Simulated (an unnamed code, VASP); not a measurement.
## AlAs: VASP beside the unnamed code

Aim: how closely do two programs agree when they are given the same cell, functional and k mesh? The cell is taken from a series of runs on this material, whose earlier steps may have relaxed, scaled, displaced or heated it; both programs get it as it stands.

Calculated with the unnamed code; plane waves, with VASP 6.6.1 beside it; PBEsol.

## (1) Set-up

Symmetry: F-43m, No. 216, cubic system. The conventional cell has a = 5.674 Å, b = 5.674 Å, c = 5.674 Å, α = 90.00°, β = 90.00°, γ = 90.00°. Nearest to Al lie 4 As at 2.46 Å. Nearest to As lie 4 Al at 2.46 Å. Farther neighbours are not listed.

## (2) the unnamed code: zone-centre phonons, PBEsol

Unnamed-code runs on norm-conserving files, of PseudoDojo where its log says so.

Second derivatives magnify differences that forces hide, and they need a tight electronic threshold.

Contents of input.yaml:

```yaml
crystal:
  lattice:
    - [0.0, 2.8370563691, 2.8370563691]
    - [2.8370563691, 0.0, 2.8370563691]
    - [2.8370563691, 2.8370563691, 0.0]
  atoms:
    - { symbol: Al, position: [0.0, 0.0, 0.0] }
    - { symbol: As, position: [0.25, 0.25, 0.25] }
kpoints:
  mp_grid: { grid: [8, 8, 8] }
hamiltonian:
  xc: pbesol
  pseudopotentials: { kind: nc, accuracy: standard }
scf:
  occupations: { method: fixed }
output:
  eigenvalues: true
basis:
  ecutwfc: 1034.033
phonons:
  method: dfpt
  dielectric: true
  rigid_motions: translations
  qmesh: [2, 2, 2]
  temperatures: { t_max: 1000, t_step: 50 }
  qpath:
    path:
      - [[0.0, 0.0, 0.0], [-0.5, -0.5, 0.0], [-0.375, -0.375, 0.25]]
      - [[-0.375, 0.0, 0.375], [0.0, 0.0, 0.0], [0.0, 0.0, 0.5], [-0.5, -0.25, 0.25], [-0.5, -0.5, 0.0]]
    npoints: 10
```

Launch:

```console
dft run input.yaml --threads 8 --pin off --max-ram 16384MiB --backend cpu --events-out ev --progress --plain --runs-dir out
```

Numbers of over 12 decimals in the logs are rounded to 6 here.

The log of the run:

```text
Warning: basis.ecutwfc = 1034.033 eV is below the records' recommended 1142.878222 eV, and the density's cutoff is lower with it unless basis.ecutrho_ratio is high enough to keep the records' density cutoff: compare with a run at a higher cutoff
Warning: phonons: the dynamical matrix that this run interpolates holds no multipole term above the dipole-dipole one, and a site of this crystal is no centre of inversion, so its interpolated transverse optical and acoustic branches and sound speeds can stay off near Gamma, and the density of states and the thermodynamics with them. What a run solves at a wave vector of phonons.qpoints, Gamma apart, where the deck admits one, is free of this, and under fd what a larger phonons.supercell samples
Engine: dft, aarch64-unknown-linux-gnu
Pseudopotentials: kind: nc
Pseudopotential: Al, nc, valence charge 3, recommended cutoff 544.227725 eV (normal), Al.nc.paw (PseudoDojo's, or run here from an input of PseudoDojo's; its table is named by hamiltonian.pseudopotentials.accuracy)
Pseudopotential: As, nc, valence charge 15, recommended cutoff 1142.878222 eV (normal), As.nc.paw (PseudoDojo's, or run here from an input of PseudoDojo's; its table is named by hamiltonian.pseudopotentials.accuracy)
Functional definition: PBEsol
  exchange = pbesol_x
  correlation = pbesol_c
Crystal: 2 atoms, lattice volume = 45.670 Å³
Basis set: ecut = 1034.033 eV, 3479 PW (Γ), exchange–correlation on 90×90×90 points (8 copies of the dense FFT grid, shifted against one another)
Bands: 13, of which v1, the nominal top of the filled ones, is band 9 counted from 1 (8 counted from 0)
Symmetry: 24 space group operations
k-points: 95 of 512 (irreducible under 4 space group operations, time reversal used)
Non-local potential: Al, projectors of the file, l = 0: 2, l = 1: 2, l = 2: 2
Non-local potential: As, projectors of the file, l = 0: 2, l = 1: 2, l = 2: 2
Initial density: superposition of atomic densities (chi_scale 0.1, normalization cell, long waves kept (reshape's long-wave potential 0.00 eV rms))
Initial wavefunctions: pseudopotential atomic-orbital guess
Functional: x = pbesol(κ = 0.804, μ = 0.123457), c = pbesol(β = 0.046)
SCF iter   1: F=—  HF=-2946.740183 eV  |F-HF|=—  |Δ(HF+E_count)|=         —  Δρ=3.62e-2  dr2=6.16e-1  ethr=3.10e-3  ⟨swp⟩=4.4  Hψ=6378  notcnv=0  defer=166
preconditioner: auto → none  [insulator: Δε(μ)=1.750 eV  Ē_g=10.035 eV  n_scr=14 (ndim 8)  ℏωp=15.5 eV  f_vac=0.000  ε∞_Penn≈3.4]
SCF iter   2: F=—  HF=-2946.591968 eV  |F-HF|=—  |Δ(HF+E_count)|=   1.48e-1  Δρ=1.59e-2  dr2=8.58e-2  ethr=3.10e-3  ⟨swp⟩=2.0  Hψ=2167  notcnv=0  defer=176
SCF iter   3: F=—  HF=-2946.576782 eV  |F-HF|=—  |Δ(HF+E_count)|=   1.52e-2  Δρ=3.82e-3  dr2=5.98e-3  ethr=4.76e-4  ⟨swp⟩=3.0  Hψ=2290  notcnv=0  defer=180
SCF iter   4: F=—  HF=-2946.575403 eV  |F-HF|=—  |Δ(HF+E_count)|=   1.38e-3  Δρ=8.82e-4  dr2=1.05e-4  ethr=3.32e-5  ⟨swp⟩=2.0  Hψ=1769  notcnv=0  defer=180
SCF iter   5: F=—  HF=-2946.575398 eV  |F-HF|=—  |Δ(HF+E_count)|=   5.13e-6  Δρ=4.50e-5  dr2=5.78e-7  ethr=5.85e-7  ⟨swp⟩=2.6  Hψ=2148  notcnv=0  defer=180
SCF iter   6: F=—  HF=-2946.575448 eV  |F-HF|=—  |Δ(HF+E_count)|=   4.98e-5  Δρ=8.20e-6  dr2=1.06e-8  ethr=3.21e-9  ⟨swp⟩=2.4  Hψ=1664  notcnv=0  defer=180
SCF iter   7: F=—  HF=-2946.575448 eV  |F-HF|=—  |Δ(HF+E_count)|=   1.03e-8  Δρ=1.06e-6  dr2=1.98e-10  ethr=5.87e-11  ⟨swp⟩=2.1  Hψ=1655  notcnv=0  defer=180
SCF iter   8: F=-2946.575448 eV  HF=-2946.575448 eV  |F-HF|=4.55e-13  |Δ(HF+E_count)|=  7.23e-11  Δρ=1.54e-7  dr2=2.54e-12  ethr=1.00e-12  ⟨swp⟩=10.6  Hψ=8901  notcnv=0
SCF 1 converged in 8 iterations: F = -2946.575448 eV  dr2 = 2.54e-12
DFPT response loops at Γ: preconditioner auto → none (the input reference at scf.mixing.eps_inf says where Resta's filter doesn't serve); β = 0.50; Broyden in place of MSR1
── the response to a field inside a basis, on 10×10×10 k-points: an SCF that follows is theirs, and a resumed run solves both again ──
Bands: 10, of which v1, the nominal top of the filled ones, is band 9 counted from 1 (8 counted from 0)
k-points: 110
Initial density: handed on by an earlier stage of this run
Initial wavefunctions: pseudopotential atomic-orbital guess (no wavefunctions were taken with the density)
Eigensolver: Dense (110 Hₖ)
SCF iter   1: F=—  HF=-2946.577785 eV  |F-HF|=—  |Δ(HF+E_count)|=         —  Δρ=4.56e-4  dr2=1.63e-5  ethr=1.00e-1
preconditioner: auto → none  [insulator: Δε(μ)=1.465 eV  Ē_g=7.628 eV  n_scr=14 (ndim 8)  ℏωp=15.5 eV  f_vac=0.002  ε∞_Penn≈5.2]
SCF iter   2: F=—  HF=-2946.577779 eV  |F-HF|=—  |Δ(HF+E_count)|=   5.96e-6  Δρ=1.85e-4  dr2=1.87e-6  ethr=9.05e-8
SCF iter   3: F=-2946.577779 eV  HF=-2946.577779 eV  |F-HF|=2.64e-8  |Δ(HF+E_count)|=   2.58e-7  Δρ=3.25e-5  dr2=3.57e-8  ethr=1.04e-8
SCF 1 converged in 3 iterations: F = -2946.577779 eV  dr2 = 3.57e-8
DFPT response loops at Γ: mixed as the last ones told, above
WARN: field response: ε∞ stands inside a basis, on 10×10×10 points; the force constants stand on the 8×8×8 k-mesh, whose period is 11.16 times the interband length at k = (0.0000, 0.0000, 0.0000), direct gap 1.896 eV, under 14: take them and everything formed from them as unconverged, and compare with a denser kpoints.mp_grid
NSCF: frozen V_eff on 29 k-points
NSCF: frozen V_eff on 300 k-points
DFPT response loops at q = (0, 0, -0.5) (fractional): preconditioner auto → Resta (q_TF=auto, 2.336 Å⁻¹)  ε∞=6.7 (no band partly filled); β = 1.00, the filter's whole step (`scf.mixing.beta` (0.50) is not read by the response loops at its default; to damp them type it under 1.00, their step now; it binds the ground state too); Broyden in place of MSR1
NSCF: frozen V_eff on 190 k-points
DFPT response loops at q = (0, -0.5, -0.5) (fractional): mixed as the last ones told, above
SCF converged after 8 iterations
Free energy (F): -2946.575448 eV
Harris-Foulkes:  -2946.575448 eV  (|F-HF|=4.55e-13)
Internal energy: -2946.575448 eV  (E = F + TS)
E sigma→0 (E₀):  -2946.575448 eV
Fermi energy:    6.327072 eV
--- Per-component energies (eV) ---
  E_band       = -268.133414
  E_kinetic    = 2093.615040
  E_local      = -2530.687125  (includes V_loc(G=0)·N_el)
  E_nonlocal   = -1407.920130
  E_hartree    = 1020.554217
  E_xc         = -669.218282
  E_vxc        = -464.249564  (∫ρ·V_xc dr)
  E_ewald      = -1452.919169
  E_smearing   = -0.000000  (= −TS)
  E_closure    = 0.000000  (closes the sum)
  Σ components = -2946.575448   (vs F -2946.575448, Δ=0.00e0)
--- Band table (eV; the first three rows and the last of 95) ---
  k-point 0: bands = [... 5 lower, -5.5287, 6.3271, 6.3271, 6.3271, 8.2235, 10.5842, 10.5842, 10.5842]
  k-point 1: bands = [... 5 lower, -5.3772, 4.8811, 6.1667, 6.1667, 9.0041, 10.8646, 10.8646, 10.9578]
  k-point 2: bands = [... 5 lower, -4.9569, 2.9299, 5.8507, 5.8507, 8.8471, 11.2006, 11.2006, 12.6562]
  k-point 94: bands = [... 5 lower, -3.5528, 1.2616, 3.1434, 3.4953, 10.5630, 11.9104, 11.9465, 12.3114]
--- Phonons (Γ-DFPT): 2 representative perturbations + reference, on 95 of 512 k-points (Σ response iterations 6) ---
  k mesh reduced under 4 symmetry operations, with k and −k counted as one. Each operation leaves every solved perturbation unchanged. A smaller set is not considered because the run solves the response to a homogeneous field
  ASR residual: 1.889e-4 → 0.000e0 eV/Å²; symmetrization residual: 2.499e-5 eV/Å²
  ASR residual per site (eV/Å²): 9.54e-6 1.89e-4
  Γ frequencies (cm⁻¹): 0.00 0.00 0.00 353.93 353.93 353.93
  ε∞ (high-frequency dielectric tensor):
        9.476556     0.000000    -0.000000
        0.000000     9.476556     0.000000
       -0.000000     0.000000     9.476556
  ε⁰ (static dielectric tensor: ions relaxed, cell fixed):
       11.437907     0.000000    -0.000000
        0.000000    11.437907     0.000000
       -0.000000     0.000000    11.437907
  ε⁰ − ε∞ (ionic part):
        1.961351     0.000000    -0.000000
        0.000000     1.961351    -0.000000
       -0.000000    -0.000000     1.961351
  softest optical mode at Γ: 353.93 cm⁻¹; the repairs (sum rule, projections) moved no ω² at Γ by more than (1.48 cm⁻¹)²
  Born effective charges Z* (e; rows j = field, columns β = displacement):
    site 0:
         2.12689   -0.00000    0.00000
         0.00000    2.12689    0.00000
        -0.00000    0.00000    2.12689
    site 1:
        -2.12689    0.00000   -0.00000
        -0.00000   -2.12689   -0.00000
         0.00000   -0.00000   -2.12689
  Z* charge neutrality: 2.699e-3 e pre-enforcement
  solved inside a basis spanned on kpoints, on 10×10×10 k-points transformed towards the longest dipole: ε∞ is read to err by 3.1e-2, Z* by 1.8e-2 e (field_mesh: kpoints solves on kpoints); Z* is corrected for what the basis lacks
  optical modes at Γ without the LO–TO term, one row a degenerate level:
      ω (cm⁻¹)  modes    IR ((D/Å)²/amu)
        353.93      3            15.7830
  optical modes at Γ + LO–TO along q̂ = [1.0000, 0.0000, 0.0000]:
      ω (cm⁻¹)  modes    IR ((D/Å)²/amu)
        353.93      2            10.5220
        388.84      1             5.2610
  optical modes at Γ + LO–TO along q̂ = [0.0000, 1.0000, 0.0000]:
      ω (cm⁻¹)  modes    IR ((D/Å)²/amu)
        353.93      2            10.5220
        388.84      1             5.2610
  optical modes at Γ + LO–TO along q̂ = [0.0000, 0.0000, 1.0000]:
      ω (cm⁻¹)  modes    IR ((D/Å)²/amu)
        353.93      2            10.5220
        388.84      1             5.2610
--- Phonons (arbitrary-q DFPT): 3 irreducible q on the 2×2×2 mesh ---
  q = [0.0000, 0.0000, 0.0000] (star 1, of the zone-centre solve; hermiticity 5.47e-6, symmetrization 1.17e-15): -0.00 0.00 0.00 353.93 353.93 353.93
  q = [0.0000, 0.0000, -0.5000] (star 4, 2 solved perturbations on 150 of 512 k-point pairs; hermiticity 4.30e-6, symmetrization 1.89e-12): 69.69 69.69 206.50 343.57 343.57 361.67
  q = [0.0000, -0.5000, -0.5000] (star 3, 4 solved perturbations in 308 linear systems a pass and spin channel, the states on 95 of 512 k-point pairs; hermiticity 2.95e-6, symmetrization 1.50e-12): 93.03 93.03 209.84 327.37 327.37 382.95
  sum rule: each row above includes the acoustic sum rule's correction from the zone centre's row sums; it moved no ω² by more than (0.83 cm⁻¹)²
  mesh force constants: q→R imaginary residual 1.59e-17; ASR residual 1.889e-4 → 0.000e0 eV/Å²; symmetrization residual 5.329e-15 eV/Å²
  interpolated dispersion: 63 rows × 6 modes
  density of states and harmonic sums: on the 20×20×20 q-mesh, interpolated from the force constants of a 2×2×2 supercell (with the dipole–dipole term)
  largest difference from the sums on the solved wave vectors: F 6.13e-2 eV, S 9.36e-5 and C_V 3.22e-5 eV/K
  zero-point energy: 0.087208 eV/cell   skipped modes (ω ≤ 0): 3   left out of the sums: 6.25e-5 of the cell's modes: C_V's classical limit lies that fraction below 3 k_B per atom; for a crystal, a wire or a layer, F and S can be off by more, and a phonons.interpolated_qmesh denser along its periods is the remedy for the sampling
```

It took 35 s on 8 threads of Arm Neoverse V2, shared host; peak memory 1.2 GiB.

(Part 1 of 3 ends here.)

[Lines on the potential files, build, host, timing and source positions are cut from VASP's logs without a mark.]

[Logs are printed without paths, hosts, clocks, repeated set-up lines and the standing remarks that a program may print on its own settings, such as how far it seeks lower states.]

[Hosts, paths, dates, database ids (printed as entryN), source tags and the programs' standing remarks are cut or masked in the printed files.]

[VASP runs that did not converge can be left out without a line of their own.]
